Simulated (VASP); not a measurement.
# Sn2Ir (Fm-3m) in VASP: notebook

Runs on Sn2Ir. Level: r2SCAN. Tasks: single point, relaxation of the atoms.

Everything below comes from runs of VASP 6.6.1. Logs are shortened: lines on timing, memory, paths and dates and some standing lists are left out, and cuts for length are marked.

**1. The cell of the first run**

Symmetry: Fm-3m, No. 225, cubic system. The conventional cell has a = 6.410 Å, b = 6.410 Å, c = 6.410 Å, α = 90.00°, β = 90.00°, γ = 90.00°. Sn (site symmetry -43m) has 4 Ir at 2.78 Å and 6 Sn at 3.20 Å within 3.7 Å. Ir (site symmetry m-3m) has 8 Sn at 2.78 Å within 3.7 Å.

**2. Single point, r2SCAN**

File POSCAR:

```
Sn2Ir
1.0
    0.0000000000      3.2049790100      3.2049790100
    3.2049790100      0.0000000000      3.2049790100
    3.2049790100      3.2049790100      0.0000000000
Sn Ir
2 1
Direct
    0.2500000000      0.2500000000      0.2500000000
    0.7500000000      0.7500000000      0.7500000000
    0.0000000000      0.0000000000      0.0000000000
```

File INCAR.step1:

```
SYSTEM = Sn2Ir
PREC = Accurate ; ENCUT = 520
ISMEAR = -1 ; SIGMA = 0.1
LREAL = .False. ; LASPH = .True.
NELM = 60 ; NBANDS = 26
GGA = PE ; ALGO = Normal
EDIFF = 1E-4 ; LWAVE = .True.
LCHARG = .False.
```

File INCAR.step2:

```
SYSTEM = Sn2Ir
PREC = Accurate ; ENCUT = 520
EDIFF = 1E-6 ; ISMEAR = -1
SIGMA = 0.1 ; LREAL = .False.
LASPH = .True. ; NELM = 60
ALGO = Normal ; ISIF = 2
LWAVE = .False. ; LCHARG = .False.
METAGGA = R2SCAN ; LMIXTAU = .True.
NBANDS = 26 ; ISTART = 1
```

File KPOINTS:

```
Automatic mesh
0
Gamma
  9 9 9
  0 0 0
```

Potentials or basis: VASP PAW PBE potentials, release 64 (Sn_d, Ir).

The run is started by

```bash
$ cat potpaw_PBE.64/Sn_d/POTCAR potpaw_PBE.64/Ir/POTCAR > POTCAR
$ cp INCAR.step1 INCAR
$ mpirun -np 1 vasp_std > vasp.out
$ cp INCAR.step2 INCAR
$ mpirun -np 1 vasp_std > vasp.out
```

OUTCAR:

```text
SYSTEM = Sn2Ir
   PREC = Accurate
   ENCUT = 520
   EDIFF = 1E-6
   ISMEAR = -1
   LREAL = .False.
   LASPH = .True.
   NELM = 60
   ISIF = 2
   METAGGA = R2SCAN
   ISTART = 1

 ion  position               nearest neighbor table
   1  0.250  0.250  0.250-   3 2.78   3 2.78   3 2.78   3 2.78   2 3.20   2 3.20   2 3.20   2 3.20
                             2 3.20   2 3.20
   2  0.750  0.750  0.750-   3 2.78   3 2.78   3 2.78   3 2.78   1 3.20   1 3.20   1 3.20   1 3.20
                             1 3.20   1 3.20
   3  0.000  0.000  0.000-   2 2.78   2 2.78   2 2.78   1 2.78   1 2.78   1 2.78   2 2.78   1 2.78

  LATTYP: Found a face centered cubic cell.
 ALAT       =     6.4099580200

  Lattice vectors:

 A1 = (   0.0000000000,   3.2049790100,   3.2049790100)
 A2 = (   3.2049790100,   0.0000000000,   3.2049790100)
 A3 = (   3.2049790100,   3.2049790100,   0.0000000000)

Analysis of symmetry for initial positions (statically):
=====================================================================
 Subroutine PRICEL returns:
 Original cell was already a primitive cell.

 Routine SETGRP: Setting up the symmetry group for a
 face centered cubic supercell.

 Subroutine GETGRP returns: Found 48 space group operations
 (whereof 48 operations were pure point group operations)
 out of a pool of 48 trial point group operations.

The static configuration has the point symmetry O_h .

Analysis of symmetry for dynamics (positions and initial velocities):
=====================================================================
 Subroutine PRICEL returns:
 Original cell was already a primitive cell.

 Routine SETGRP: Setting up the symmetry group for a
 face centered cubic supercell.

 Subroutine GETGRP returns: Found 48 space group operations
 (whereof 48 operations were pure point group operations)
 out of a pool of 48 trial point group operations.

The dynamic configuration has the point symmetry O_h .

 Subroutine INISYM returns: Found 48 space group operations
 (whereof 48 operations are pure point group operations),
 and found     1 'primitive' translations

----------------------------------------------------------------------------------------

                                     Primitive cell

  volume of cell :      65.8424

  direct lattice vectors                    reciprocal lattice vectors
[... 86 lines left out ...]
   LASPH  =      T    aspherical Exc in radial PAW
   ENCUT  =  520.0 eV  38.22 Ry    6.18 a.u.   8.43  8.43  8.43*2*pi/ulx,y,z
   NELM   =     60;   NELMIN=  2; NELMDL=  0     # of ELM steps
   EDIFF  = 0.1E-05   stopping-criterion for ELM
   LREAL  =      F    real-space projection
   EDIFFG = 0.1E-04   stopping-criterion for IOM
   NSW    =      0    number of steps for IOM
   IBRION =     -1    ionic relax: 0-MD 1-quasi-New 2-CG
   NFREE  =      0    steps in history (QN), initial steepest desc. (CG)
   ISIF   =      2    stress and relaxation
   ISYM   =      2    0-nonsym 1-usesym 2-fastsym
   POTIM  = 0.5000    time-step for ionic-motion
   TEBEG  =    0.0;   TEEND  =   0.0 temperature during run
   PSTRESS=    0.0 pullay stress
   NELECT =      37.0000    total number of electrons
   NUPDOWN=      -1.0000    fix difference up-down
   EMIN   =  10.00;   EMAX   =-10.00  energy-range for DOS
   EFERMI =   0.00;   METHOD = LEGACY
   ISMEAR =    -1;   SIGMA  =   0.10  broadening in eV -4-tet -1-fermi 0-gaus
   EFERMI_NEDOS =   21; number of points for ismear=-14 and -15
   IALGO  =     38    algorithm
   IMIX   =      4    mixing-type and parameters
     AMIX     =   0.40;   BMIX     =  1.00
     AMIX_MAG =   1.60;   BMIX_MAG =  1.00
  volume/ion in A,a.u.               =      21.95       148.11
  Fermi-wavevector in a.u.,A,eV,Ry     =   1.350953  2.552931 24.831637  1.825074
  Thomas-Fermi vector in A             =   2.478415
   LORBIT       =      0    0 simple, 1 ext, 2 COOP (PROOUT), +10 PAW based schemes
   METAGGA = R2SCAN    functional components
   LHFCALC =     F    Hartree Fock is set to
   AEXX    =    0.0000 exact exchange contribution
   IVDW    =     0    specifies the selected vdW correction
   LEPSILON=     F    determine dielectric tensor
   LRPA    =     F    only Hartree local field effects (RPA)
 non-spin polarized calculation
  energy-cutoff  :      520.00
  volume of cell :       65.84
 maximum number of plane-waves:      1807
 NGX is ok and might be reduce to    36
   NGX = 17   NGY = 17   NGZ = 17

 number of electron      37.0000010 magnetization

 Free energy of the ion-electron system (eV)
  ---------------------------------------------------
  ext. energy  EPLUGINS =         0.00000000
  ---------------------------------------------------
  free energy    TOTEN  =      -102.80714870 eV

  energy without entropy =     -102.76885476  energy(sigma->0) =     -102.78800173

 E-fermi :   8.4542     XC(G=0): -12.1659

 val. band max:        8.3157828092   @ k =  -0.4444   0.1111   0.0000
 cond. band min:       8.4740793638   @ k =  -0.3333   0.2222   0.0000
 fundamental gap:      0.1582965546
 Fermi energy:         8.4542237587

 k-point     1 :       0.0000    0.0000    0.0000
  band No.  band energies     occupation
      1     -13.7357      2.00000
      2     -13.7357      2.00000
      3     -13.6252      2.00000
      4     -13.6252      2.00000
      5     -13.6252      2.00000
      6     -13.4693      2.00000
[... 685 lines left out ...]
     25      18.2033      0.00000
     26      19.4053      0.00000

 [... further k-points ...]

------------------------ aborting loop because EDIFF is reached ----------------------------------------

  FORCE on cell =-STRESS in cart. coord.  units (eV):
  Direction    XX          YY          ZZ          XY          YZ          ZX
  --------------------------------------------------------------------------------------
  -------------------------------------------------------------------------------------
  Total       -0.8981056     -0.8981056     -0.8981056     -0.0000000      0.0000000     -0.0000000
  in kB      -21.8540749    -21.8540749    -21.8540749     -0.0000000      0.0000000     -0.0000000
  external PRESSURE =     -21.8540749 kB  Pullay stress =       0.0000000 kB

 VOLUME and BASIS-vectors are now :
 -----------------------------------------------------------------------------
  energy-cutoff  :      520.00
  volume of cell :       65.84
      direct lattice vectors                 reciprocal lattice vectors
     0.000000000  3.204979010  3.204979010    -0.156007262  0.156007262  0.156007262
     3.204979010  0.000000000  3.204979010     0.156007262 -0.156007262  0.156007262
     3.204979010  3.204979010  0.000000000     0.156007262  0.156007262 -0.156007262

 POSITION                                       TOTAL-FORCE (eV/Angst)
 -----------------------------------------------------------------------------------
      1.60249      1.60249      1.60249         0.000000     -0.000000      0.000000
      4.80747      4.80747      4.80747         0.000000     -0.000000     -0.000000
      0.00000      0.00000      0.00000        -0.000000      0.000000     -0.000000
 -----------------------------------------------------------------------------------
    total drift:                                0.000000      0.000000      0.000000

  FREE ENERGIE OF THE ION-ELECTRON SYSTEM (eV)
  ---------------------------------------------------
  free  energy   TOTEN  =      -102.8071487003 eV

  energy  without entropy=     -102.7688547642  energy(sigma->0) =     -102.78800173
```

OUTCAR.step1:

```text
SYSTEM = Sn2Ir
   PREC = Accurate
   ENCUT = 520
   ISMEAR = -1
   LREAL = .False.
   LASPH = .True.
[... 922 lines left out ...]
      1.60249      1.60249      1.60249         0.000000     -0.000000     -0.000000
      4.80747      4.80747      4.80747        -0.000000      0.000000      0.000000
      0.00000      0.00000      0.00000        -0.000000     -0.000000     -0.000000
 -----------------------------------------------------------------------------------
    total drift:                                0.000000      0.000000      0.000000

  FREE ENERGIE OF THE ION-ELECTRON SYSTEM (eV)
  ---------------------------------------------------
  free  energy   TOTEN  =       -17.4020806372 eV

  energy  without entropy=      -17.3603224576  energy(sigma->0) =      -17.38120155
```

Wall time 1.9 min (1 thread of Intel Xeon 6975P-C (Granite Rapids), shared host); peak memory 0.24 GiB.

Results:

```
Free energy            : -102.8071 eV
Pressure               : -2.2 GPa
Band gap on the k mesh : zero (an odd number of electrons rules out a gap without spin polarisation)
```

Levels at points of the mesh, in eV from the Fermi level:
| k point | band 16 | band 17 | band 18 | band 19 | band 20 | band 21 | band 22 | band 23 |
| --- | --- | --- | --- | --- | --- | --- | --- | --- |
| (0.00, 0.00, 0.00) | -2.19 | -2.11 | 3.67 | 3.67 | 3.67 | 4.04 | 4.04 | 4.04 |

Caveat: the PAW data sets were made with another functional, which shifts forces and pressure a little; spin-orbit coupling is left out, which moves the levels of the heavy elements.

**3. Single point, r2SCAN**

This run uses another cell than the first one, of 22.38 Å³/atom.

File POSCAR:

```
Sn2Ir
1.0
    0.0000000000      3.2257911500      3.2257911500
    3.2257911500      0.0000000000      3.2257911500
    3.2257911500      3.2257911500      0.0000000000
Sn Ir
2 1
Direct
    0.2500000000      0.2500000000      0.2500000000
    0.7500000000      0.7500000000      0.7500000000
    0.0000000000      0.0000000000      0.0000000000
```

File INCAR.step1:

```
SYSTEM = Sn2Ir
ALGO = Normal ; EDIFF = 1E-4
ENCUT = 520 ; GGA = PE
ISMEAR = -1 ; LASPH = .True.
LCHARG = .False. ; LREAL = .False.
LWAVE = .True. ; NBANDS = 26
NELM = 100 ; PREC = Accurate
SIGMA = 0.1
```

File INCAR.step2:

```
SYSTEM = Sn2Ir
ALGO = Normal ; EDIFF = 1E-7
ENCUT = 520 ; ISIF = 2
ISMEAR = -1 ; ISTART = 1
LASPH = .True. ; LCHARG = .False.
LMIXTAU = .True. ; LREAL = .False.
LWAVE = .False. ; METAGGA = R2SCAN
NBANDS = 26 ; NELM = 100
PREC = Accurate ; SIGMA = 0.1
```

File KPOINTS:

```
k-points
0
Gamma
  9 9 9
  0 0 0
```

Potentials or basis: VASP PAW PBE potentials, release 64 (Sn_d, Ir).

The run is started by

```bash
$ cat potpaw_PBE.64/Sn_d/POTCAR potpaw_PBE.64/Ir/POTCAR > POTCAR
$ cp INCAR.step1 INCAR
$ mpirun -np 1 vasp_std > vasp.out
$ cp INCAR.step2 INCAR
$ mpirun -np 1 vasp_std > vasp.out
```

It took 1.9 min on 1 thread of Intel Xeon 6975P-C (Granite Rapids), shared host; peak memory 0.24 GiB.

The run converged. Its results:

```yaml
Free_energy: -102.7813 eV
Pressure: -4.3 GPa
Band_gap_on_the_k_mesh: zero (an odd number of electrons rules out a gap without spin polarisation)
```

Levels at points of the mesh, in eV from the Fermi level:
| k point | band 17 | band 18 | band 19 | band 20 | band 21 | band 22 |
| --- | --- | --- | --- | --- | --- | --- |
| (0.00, 0.00, 0.00) | -2.13 | 3.62 | 3.62 | 3.62 | 3.96 | 3.96 |

Caveat: the cell stands under tension; the PAW data sets were made with another functional, which shifts forces and pressure a little; spin-orbit coupling is left out, which moves the levels of the heavy elements.

(Part 1 of 2 ends here.)
